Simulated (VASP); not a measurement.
A run of VASP 6.6.1 is set up as follows.

The input INCAR:

```
SYSTEM = CuPd
PREC     = Accurate       ! precision mode
ENCUT    = 600            ! plane-wave cutoff, eV
EDIFF    = 1E-7           ! SCF threshold, eV
ISMEAR   = -1             ! smearing method
SIGMA    = 0.05           ! smearing width, eV
LREAL    = .FALSE.        ! projectors in reciprocal space
LASPH    = .TRUE.         ! aspherical terms in the spheres
NELM     = 80             ! most SCF steps
ALGO     = Fast           ! electronic algorithm
ISIF     = 3              ! what is computed and relaxed
LWAVE    = .FALSE.        ! write WAVECAR
LCHARG   = .FALSE.        ! write CHGCAR
GGA      = PS             ! functional
IBRION   = 2              ! ionic algorithm
NSW      = 40             ! ionic steps
EDIFFG   = -0.01          ! ionic threshold
PSTRESS  = 100
```

File KPOINTS:

```
Automatic mesh
0
G
  9 9 9
  0 0 0
```

File POSCAR:

```
CuPd
1.0
    2.9880000000      0.0000000000      0.0000000000
    0.0000000000      2.9880000000      0.0000000000
    0.0000000000      0.0000000000      2.9880000000
Pd Cu
1 1
Direct
    0.5000000000      0.5000000000      0.5000000000
    0.0000000000      0.0000000000      0.0000000000
```

Potentials or basis: VASP PAW PBE potentials, release 64 (Pd, Cu).

Run with:

```console
$ cat potpaw_PBE.64/Pd/POTCAR potpaw_PBE.64/Cu/POTCAR > POTCAR
$ mpirun -np 1 vasp_std > vasp.out
```

(1) Predict the space group after relaxing (to 0.05 Å).

(2) What does it give for the relaxed volume?

Answers

(1) Pm-3m (No. 221).

(2) 12.40 Å³/atom.

Caveat: the cell is relaxed towards a set pressure, so the enthalpy falls and the energy may rise; the PAW data sets were made with another functional, which shifts forces and pressure a little.

Run time: the PBEsol cell relaxation behind this (2 atoms in its input) needed 39 s of wall time on one MPI rank of Intel Xeon Platinum 8488C (Sapphire Rapids). The host was shared, so the time is rough.
